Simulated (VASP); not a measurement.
# Sb2PdPt with optB88-vdW: from relaxation to properties, part 2 of 2

Wanted: the relaxed cell of Sb2PdPt and its properties. The cell is invented: it takes the structure of a Materials Project entry for Bi2PdPt (space group 164 there), with some of its atoms replaced by other elements, volume scaled by an estimate. It may not be a known or stable phase. The atoms of the start are displaced at random from the sites of a P-3m1 cell.

VASP 6.6.1; optB88-vdW; plane waves and PAW (Pt, Sb, Pd); invented cell.

So far. Step 5 (Band structure (optB88-vdW)): There is no gap at this level. Step 6 (Total and projected DOS (optB88-vdW)): The finer mesh and the other smearing move the Fermi level by -0.02 eV from the 6×6×4 run, a small shift, which tests the Fermi level alone. Of the states within 0.3 eV of the Fermi level, the largest shares in the PAW spheres are Pd d 21 %, Pt d 19 % and Sb p 18 %. The rest lies in smaller channels or between the spheres.

## (7) Zone-centre phonons (optB88-vdW)

Zone-centre modes test whether the atoms sit at a minimum within this cell. IBRION = 6 takes the force constants from differences of forces between displaced cells, so the forces must be tight.

INCAR reads:

```
SYSTEM = Sb2PdPt
PREC = Accurate
ENCUT = 400
EDIFF = 1E-08
NELM = 100
ISMEAR = 1
SIGMA = 0.2
LREAL = .FALSE.
ALGO = Normal
GGA = BO
AGGAC = 0
LUSE_VDW = .TRUE.
PARAM1 = 0.1833333333
PARAM2 = 0.22
LASPH = .TRUE.
NBANDS = 21
LORBIT = 11
LWAVE = .FALSE.
LCHARG = .FALSE.
KPAR = 2
IBRION = 6
NFREE = 2
POTIM = 0.015
ISIF = 2
NSW = 1
```

POSCAR reads:

```
Sb2PdPt
1.0
    4.1569666400      0.0000000000      0.0000000000
   -2.0784833200      3.6000387100      0.0000000000
    0.0000000000      0.0000000000      5.7040739400
Pt Sb Pd
1 2 1
Direct
    0.0000000000      0.0000000000      0.0000000000
    0.3333333330      0.6666666670      0.7545235140
    0.6666666670      0.3333333330      0.2454764860
    0.0000000000      0.0000000000      0.5000000000
```

KPOINTS reads:

```
Automatic mesh
0
Gamma
11 11 7
0 0 0
```

The projector-augmented-wave data sets are Pt, Sb and Pd (PBE family, release 64).

On the command line:

```console
> mpirun -np 2 vasp_std
```

The job ended after 11 min (2 MPI ranks of Intel Xeon 6975P-C (Granite Rapids), shared host; peak memory 1.9 GiB).

The last energy, forces, stress and levels in OUTCAR belong to the last displaced cell, not to the cell of POSCAR.

Numbers from this step:

* bands: 21
* irreducible k-points: 94
* pressure of the cell: 0.3996 GPa
* largest force of the cell: 0.08272 eV/Å

The modes at Γ (shares of kinetic energy by element, %):

| mode | frequency (cm⁻¹) | symmetry | Pt % | Sb % | Pd % |
| --- | --- | --- | --- | --- | --- |
| 1 | -0.1 | acoustic | 36 | 45 | 19 |
| 2 | -0.1 | acoustic | 36 | 45 | 19 |
| 3 | 0.0 | acoustic | 36 | 45 | 20 |
| 4 | 62.2 | Eu | 41 | 1 | 58 |
| 5 | 62.2 | Eu | 41 | 1 | 58 |
| 6 | 107.0 | A2u | 32 | 55 | 13 |
| 7 | 121.6 | Eg | 0 | 100 | 0 |
| 8 | 121.6 | Eg | 0 | 100 | 0 |
| 9 | 124.8 | A1g | 0 | 100 | 0 |
| 10 | 146.0 | Eu | 23 | 55 | 23 |
| 11 | 146.0 | Eu | 23 | 55 | 23 |
| 12 | 171.5 | A2u | 32 | 0 | 68 |

Displacements in mode 5 (62.2 cm⁻¹), the largest set to 1:
```
Pt1 -0.62  0.00  0.00
Sb2  0.07  0.00  0.00
Sb3  0.07  0.00  0.00
Pd4  1.00  0.00  0.00
```

Displacements in mode 6 (107.0 cm⁻¹), the largest set to 1:
```
Pt1  0.00  0.00 -0.85
Sb2  0.00  0.00  1.00
Sb3  0.00  0.00  1.00
Pd4  0.00  0.00 -0.73
```

The three acoustic modes lie within 0.1 cm⁻¹ of zero, and all others are real. By the characters of their eigenvectors the optical modes sort into (cm⁻¹) Raman active: Eg 122, A1g 125; infrared active: Eu 62, A2u 107, Eu 146, A2u 171. With a centre of inversion no mode is active in both.

## (8) Volume scan with optB88-vdW

An equation of state needs energies on both sides of the minimum, all on one mesh and cutoff.

Changes to INCAR since step 7:

```diff
@@ -3,6 +3,6 @@
 ENCUT = 400
-EDIFF = 1E-08
+EDIFF = 1E-06
 NELM = 100
-ISMEAR = 1
-SIGMA = 0.2
+ISMEAR = -1
+SIGMA = 0.05
 LREAL = .FALSE.
@@ -20,6 +20,2 @@
 KPAR = 2
-IBRION = 6
-NFREE = 2
-POTIM = 0.015
 ISIF = 2
-NSW = 1
```

POSCAR reads:

```
Sb2PdPt
1.0
    4.0721067749      0.0000000000      0.0000000000
   -2.0360533875      3.5265479112      0.0000000000
    0.0000000000      0.0000000000      5.5876315947
Pt Sb Pd
1 2 1
Direct
    0.0000000000      0.0000000000      0.0000000000
    0.3333333330      0.6666666670      0.7545235140
    0.6666666670      0.3333333330      0.2454764860
    0.0000000000      0.0000000000      0.5000000000
```

KPOINTS reads:

```
Automatic mesh
0
Gamma
6 6 4
0 0 0
```

On the command line:

```console
> mpirun -np 2 vasp_std
```

The job ended after 30 s (2 MPI ranks; peak memory 0.72 GiB; 55 s of CPU time).

The scan keeps the cell's shape and the fractional positions fixed.

This step gave:

```
SCF cycles              : 13
irreducible k-points    : 24
free energy (TOTEN)     : -11.51 eV
energy at zero smearing : -11.51 eV
Fermi energy            : 9.956 eV
pressure                : 8.516 GPa
```

Force by atom:

```csv
atom,x (eV/Å),y (eV/Å),z (eV/Å),size
Pt1,0.000,0.000,0.000,0.000
Sb2,0.000,0.000,-0.130,0.130
Sb3,0.000,0.000,0.130,0.130
Pd4,0.000,0.000,0.000,0.000
```

The pressure here is 8.52 GPa.

## (9) Volume scan with optB88-vdW (run 2)

INCAR is that of step 8.

POSCAR reads:

```
Sb2PdPt
1.0
    4.1007845281      0.0000000000      0.0000000000
   -2.0503922640      3.5513835739      0.0000000000
    0.0000000000      0.0000000000      5.6269824095
Pt Sb Pd
1 2 1
Direct
    0.0000000000      0.0000000000      0.0000000000
    0.3333333330      0.6666666670      0.7545235140
    0.6666666670      0.3333333330      0.2454764860
    0.0000000000      0.0000000000      0.5000000000
```

KPOINTS is that of step 8.

On the command line:

```console
> mpirun -np 2 vasp_std
```

Wall time 34 s (2 MPI ranks); peak memory 0.77 GiB.

This step gave:

* SCF cycles: 14
* free energy (TOTEN): -11.58 eV
* energy at zero smearing: -11.58 eV
* Fermi energy: 9.605 eV
* pressure: 5.341 GPa

Force by atom:

```csv
atom,x (eV/Å),y (eV/Å),z (eV/Å),size
Pt1,0.0000,0.0000,0.0000,0.0000
Sb2,0.0000,0.0000,-0.0839,0.0839
Sb3,0.0000,0.0000,0.0839,0.0839
Pd4,0.0000,0.0000,0.0000,0.0000
```

The pressure falls from 8.52 to 5.34 GPa.

The run ends at a pressure of 5.34 GPa, with forces up to 0.084 eV/Å.

## (10) Volume scan with optB88-vdW (run 3)

INCAR is that of step 9.

POSCAR reads:

```
Sb2PdPt
1.0
    4.1290666944      0.0000000000      0.0000000000
   -2.0645333472      3.5758766484      0.0000000000
    0.0000000000      0.0000000000      5.6657904111
Pt Sb Pd
1 2 1
Direct
    0.0000000000      0.0000000000      0.0000000000
    0.3333333330      0.6666666670      0.7545235140
    0.6666666670      0.3333333330      0.2454764860
    0.0000000000      0.0000000000      0.5000000000
```

KPOINTS is that of step 9.

On the command line:

```console
> mpirun -np 2 vasp_std
```

It took 34 s on 2 MPI ranks; peak memory 0.77 GiB.

The pressure falls from 5.34 to 2.54 GPa.

The run ends at a pressure of 2.54 GPa, with forces up to 0.040 eV/Å.

## (11) Volume scan with optB88-vdW (run 4)

INCAR is that of step 10.

POSCAR reads:

```
Sb2PdPt
1.0
    4.1569666400      0.0000000000      0.0000000000
   -2.0784833200      3.6000387100      0.0000000000
    0.0000000000      0.0000000000      5.7040739400
Pt Sb Pd
1 2 1
Direct
    0.0000000000      0.0000000000      0.0000000000
    0.3333333330      0.6666666670      0.7545235140
    0.6666666670      0.3333333330      0.2454764860
    0.0000000000      0.0000000000      0.5000000000
```

KPOINTS is that of step 10.

On the command line:

```console
> mpirun -np 2 vasp_std
```

Elapsed: 34 s, on 2 MPI ranks; peak memory 0.78 GiB.

The pressure falls from 2.54 to 0.07 GPa.

The run ends at a pressure of 0.07 GPa, with forces up to 5.5e-4 eV/Å.

## (12) Volume scan with optB88-vdW (run 5)

INCAR is that of step 11.

POSCAR reads:

```
Sb2PdPt
1.0
    4.1844970227      0.0000000000      0.0000000000
   -2.0922485114      3.6238807208      0.0000000000
    0.0000000000      0.0000000000      5.7418503650
Pt Sb Pd
1 2 1
Direct
    0.0000000000      0.0000000000      0.0000000000
    0.3333333330      0.6666666670      0.7545235140
    0.6666666670      0.3333333330      0.2454764860
    0.0000000000      0.0000000000      0.5000000000
```

KPOINTS is that of step 11.

On the command line:

```console
> mpirun -np 2 vasp_std
```

Elapsed: 33 s, on 2 MPI ranks; peak memory 0.77 GiB.

The pressure falls from 0.07 to -2.11 GPa, so it vanishes between these two volumes.

## (13) Volume scan with optB88-vdW (run 6)

INCAR is that of step 12.

POSCAR reads:

```
Sb2PdPt
1.0
    4.2116698427      0.0000000000      0.0000000000
   -2.1058349213      3.6474130732      0.0000000000
    0.0000000000      0.0000000000      5.7791361524
Pt Sb Pd
1 2 1
Direct
    0.0000000000      0.0000000000      0.0000000000
    0.3333333330      0.6666666670      0.7545235140
    0.6666666670      0.3333333330      0.2454764860
    0.0000000000      0.0000000000      0.5000000000
```

KPOINTS is that of step 12.

On the command line:

```console
> mpirun -np 2 vasp_std
```

Run time: 34 s. Hardware: 2 MPI ranks; peak memory 0.77 GiB.

The pressure falls from -2.11 to -4.01 GPa.

The run ends at a pressure of -4.01 GPa, with forces up to 0.073 eV/Å.

## (14) Volume scan with optB88-vdW (run 7)

A prediction first. A parabola through the 6 pressures of evenly scaled cells so far, P = 0.06 -116.4 t +325 t² GPa with t = ln(V/V₁) and V₁ the volume at scale 1, gives -5.62 GPa at t = +0.0583.

INCAR is that of step 13.

POSCAR reads:

```
Sb2PdPt
1.0
    4.2384964885      0.0000000000      0.0000000000
   -2.1192482443      3.6706456299      0.0000000000
    0.0000000000      0.0000000000      5.8159469293
Pt Sb Pd
1 2 1
Direct
    0.0000000000      0.0000000000      0.0000000000
    0.3333333330      0.6666666670      0.7545235140
    0.6666666670      0.3333333330      0.2454764860
    0.0000000000      0.0000000000      0.5000000000
```

KPOINTS is that of step 13.

On the command line:

```console
> mpirun -np 2 vasp_std
```

Run time: 34 s. Hardware: 2 MPI ranks; peak memory 0.78 GiB.

The pressure falls from -4.01 to -5.69 GPa. The parabola predicted -5.62 GPa, +0.07 GPa off.

## (15) Side by side

Times are for 2 MPI ranks of Intel Xeon 6975P-C (Granite Rapids), shared host. The series side by side:

| no. | volume scale | energy above the lowest point (meV/atom) | pressure (GPa) | time | memory (GiB) |
| --- | --- | --- | --- | --- | --- |
| 1 | 0.94 | 32.44 | 8.516 | 30 s | 0.72 |
| 2 | 0.96 | 13.93 | 5.341 | 34 s | 0.77 |
| 3 | 0.98 | 3.45 | 2.538 | 34 s | 0.77 |
| 4 | 1 | 0 | 0.06874 | 34 s | 0.78 |
| 5 | 1.02 | 2.82 | -2.106 | 33 s | 0.77 |
| 6 | 1.04 | 11.09 | -4.014 | 34 s | 0.77 |
| 7 | 1.06 | 24.15 | -5.688 | 34 s | 0.78 |

## (16) Fit for optB88-vdW

This step: Birch-Murnaghan fit, optB88-vdW; plane waves and PAW; invented cell (VASP 6.6.1).

This step runs nothing: it gathers the runs above.

This step gave:

```yaml
pressure_derivative_of_the_bulk_modulus: 5.411
r_m_s_error_of_the_fit: 9.33e-6 eV/atom
minimum_inside_the_sampled_range: yes
bulk_modulus: 116.2 GPa
equilibrium_volume_of_the_fit: 21.35 Å³/atom
```

Energy above the fitted minimum against volume:

| volume (Å³/atom) | energy above the fitted minimum (eV/atom) |
| --- | --- |
| 20.06 | 0.0324 |
| 20.49 | 0.0139 |
| 20.91 | 0.00343 |
| 21.34 | -1.6e-5 |
| 21.77 | 0.00280 |
| 22.19 | 0.0111 |
| 22.62 | 0.0241 |

The fitted volume lies +0.06 % from the relaxed one. The atoms bear forces along the scan, since they were held; freeing them would lower the modulus.

## (17) Relaxing the atoms (optB88-vdW), changed input

This step: optB88-vdW; plane waves and PAW (Pt, Sb, Pd); invented cell (VASP 6.6.1).

With the cell held (ISIF = 2), the atoms move to where the forces vanish. Some settings are moved from the usual, to see what they do.

Changes to INCAR since step 14:

```diff
@@ -15,3 +15,3 @@
 LASPH = .TRUE.
-NBANDS = 21
+NBANDS = 39
 LORBIT = 11
@@ -20,2 +20,6 @@
 KPAR = 2
+IBRION = 2
+NSW = 60
 ISIF = 2
+EDIFFG = -0.01
+NELECT = 31
```

POSCAR reads:

```
Sb2PdPt
1.0
    4.1569666400      0.0000000000      0.0000000000
   -2.0784833200      3.6000387100      0.0000000000
    0.0000000000      0.0000000000      5.7040739400
Pt Sb Pd
1 2 1
Direct
    0.0000000000      0.0000000000      0.0000000000
    0.3333333330      0.6666666670      0.7545235140
    0.6666666670      0.3333333330      0.2454764860
    0.0000000000      0.0000000000      0.5000000000
```

KPOINTS is that of step 14.

On the command line:

```console
> mpirun -np 2 vasp_std
```

It took 70 s on 2 MPI ranks; peak memory 0.8 GiB; 2.3 min of CPU time.

The run converged; its settings lie outside those of the reference runs, so its numbers are set aside.

Settings moved from the usual: NELECT = 31.0 and NBANDS = 39.

NELECT differs from the neutral count, so the cell is charged against a uniform background: another system, not a numerical setting. Empty bands beyond the smearing tail don't enter the ground state, so NBANDS mostly costs time.

## (18) What came out

| Property | Result |
| --- | --- |
| relaxed volume | 21.34 Å³/atom |
| relaxed conventional cell a, b, c | 4.157, 4.157, 5.704 Å; angles 90.0, 90.0, 120.0° |
| space group after relaxing, within 0.02 Å (lengths above averaged to it) | P-3m1 (No. 164) |
| band gap | none, a metal |
| DOS at the Fermi level | 2.14 states/eV/cell |
| highest zone-centre mode | 171 cm⁻¹ |
| bulk modulus from the fit | 116 GPa |
| volume from the fit | 21.4 Å³/atom |

In words: With optB88-vdW, Sb2PdPt relaxes to 21.34 Å³/atom in space group P-3m1, comes out as a metal and has a bulk modulus of 116 GPa at fixed shape and positions, an upper bound. Band structure (optB88-vdW): Of the bands kept, 4 cross the Fermi level on this path. Zone-centre phonons (optB88-vdW): The highest mode in this list at Γ, 171.5 cm⁻¹, has its largest share on Pd (68 % of the kinetic energy). Spin-orbit coupling is left out, and with elements this heavy it would split and shift bands near the Fermi level. The k-sampling is coarse for a metal, so the Fermi level, pressures and the shape of the cell carry errors. Modes at Γ alone can't show that the crystal is stable at other wave vectors. No search among competing phases was made. All values are for a static lattice at zero temperature.

[Lines on the potential files, build, host, timing and source positions are cut from VASP's logs without a mark.]

[Logs are printed without paths, hosts, clocks, repeated set-up lines and the standing remarks that a program may print on its own settings, such as how far it seeks lower states.]

[Hosts, paths, dates, database ids (printed as entryN), source tags and the programs' standing remarks are cut or masked in the printed files.]

[A measured line is paired with the nearest computed mode of its activity, which favours agreement.]

[In band tables of VASP the shares of atoms and orbitals are scaled to a sum of 1 inside the atoms' spheres.]
